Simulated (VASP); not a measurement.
CrBr2:

```
Br Cr
1.0
     3.74467   -1.83106    0.00000
     3.74467    1.83106    0.00000
    -0.72685    0.00000    6.46595
Br Cr
2 1
Direct
  0.35423 0.35423 0.76677
  0.64577 0.64577 0.23323
  0.00000 0.00000 0.00000
```

The cell is a database's computed one.

```yaml
Program: VASP 6.6.1
Task: relaxation of cell and atoms
Functional: PBE
Potentials_or_basis: VASP PAW PBE potentials, release 64 (Br, Cr_pv)
Cutoff: 600 eV
k_mesh: 6 × 6 × 3
Occupations: fermi-dirac, width 0.05 eV
Spin: collinear spin, ferromagnetic start
Starting_moments: "[0.0, 0.0, 3.0] μB"
```

At the start: pressure -0.2 GPa; volume 29.56 Å³/atom.

Q: How do energy, volume and symmetry change on relaxing?

A: Over 15 steps the energy falls by 4.0 meV/atom and the volume is 31.65 Å³/atom (+7.1 %); space group C2/m (No. 12, to 0.05 Å); moment 4.00 μB per cell.

The path:
```tsv
step	energy change (eV)	largest force (eV/Å)	pressure (GPa)	volume (Å³)
1	0.0000	0.1285	-0.21	88.67
2	-0.0013	0.0333	0.25	88.18
3	-0.0013	0.0435	0.20	88.24
4	-0.0022	0.0411	0.19	88.55
5	-0.0043	0.0339	0.15	89.50
6	-0.0074	0.0216	0.10	91.40
7	-0.0095	0.0322	0.06	95.25
8	-0.0059	0.1823	-0.73	96.92
9	-0.0099	0.0309	-0.14	95.65
10	-0.0111	0.0282	-0.02	95.13
11	-0.0112	0.0277	0.02	94.97
12	-0.0118	0.0125	0.08	94.76
13	-0.0118	0.0026	0.06	94.82
14	-0.0115	0.0472	-0.18	95.44
15	-0.0119	0.0093	-0.01	94.96
```

Final structure:
```xyz
3
Lattice="3.7575 -1.8259 0.0045 3.7575 1.8259 0.0045 -0.7186 0.0000 6.9198" Properties=species:S:1:pos:R:3 pbc="T T T"
Br    2.1192    0.0000    5.4253
Br    4.6772    0.0000    1.5034
Cr    0.0000    0.0000    0.0000
```

Caveat: this functional lacks dispersion, which binds the layers, so the pressure and a relaxed spacing across them are unreliable.

The PBE cell relaxation behind this (3 atoms in its input) needed 15 min on one MPI rank of Intel Xeon 6975P-C (Granite Rapids). Command: `mpirun -np 1 vasp_std > vasp.out`. The host was shared with other jobs, which can slow a run.
